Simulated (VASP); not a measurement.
Wanted: the native input for a VASP 6.6.1 run.

```
Task                   : single point
Functional             : r2SCAN
Potentials or basis    : VASP PAW PBE potentials, release 64 (Ti_sv, Re)
Cutoff                 : 520 eV
k mesh                 : 12 × 12 × 12
Occupations            : fermi-dirac, width 0.05 eV
Spin                   : no spin polarisation
Dipole correction      : no
Further INCAR settings : ALGO = Normal; EDIFF = 1e-07; NBANDS = 16
```

Crystal: TiRe.

```
Ti Re
1.0
     3.10808    0.00000    0.00000
     0.00000    3.10808    0.00000
     0.00000    0.00000    3.10808
Ti Re
1 1
Direct
  0.50000 0.50000 0.50000
  0.00000 0.00000 0.01609
```

The cell comes from a database or a generator and needn't be the stable form of this composition.

The cell isn't the ideal one: atom 2 (Re) moved by [0.0, 0.0, 0.05] A.

These files were run (other wordings do the same):

POSCAR

```
TiRe
1.0
    3.1080808700      0.0000000000      0.0000000000
    0.0000000000      3.1080808700      0.0000000000
    0.0000000000      0.0000000000      3.1080808700
Ti Re
1 1
Direct
    0.5000000000      0.5000000000      0.5000000000
    0.0000000000      0.0000000000      0.0160870975
```

INCAR.step1

```
PREC = Accurate
ENCUT = 520
ISMEAR = -1
SIGMA = 0.05
LREAL = False
LASPH = True
NELM = 100
NBANDS = 16
GGA = PE
ALGO = Normal
EDIFF = 1E-4
LWAVE = True
LCHARG = False
```

INCAR.step2

```
PREC = Accurate
ENCUT = 520
EDIFF = 1E-7
ISMEAR = -1
SIGMA = 0.05
LREAL = False
LASPH = True
NELM = 100
ALGO = Normal
ISIF = 2
LWAVE = False
LCHARG = False
METAGGA = R2SCAN
LMIXTAU = True
NBANDS = 16
ISTART = 1
```

KPOINTS

```
Automatic mesh
0
Gamma
  12 12 12
```

Potentials or basis: VASP PAW PBE potentials, release 64 (Ti_sv, Re).

The run is started by

```console
$ cat potpaw_PBE.64/Ti_sv/POTCAR potpaw_PBE.64/Re/POTCAR > POTCAR
$ cp INCAR.step1 INCAR
$ mpirun -np 1 vasp_std > vasp.out
$ cp INCAR.step2 INCAR
$ mpirun -np 1 vasp_std > vasp.out
```

Results of the run:

The pressure is -0.5 GPa, the largest force is 0.534 eV/Å and the band gap on the k mesh is none (metal or under the smearing width).

Caveat: the PAW data sets were made with another functional, which shifts forces and pressure a little.

It took 2.7 min on 1 thread of Intel(R) Xeon(R) Platinum 8488C (Sapphire Rapids) (shared host), peak memory 0.23 GiB.
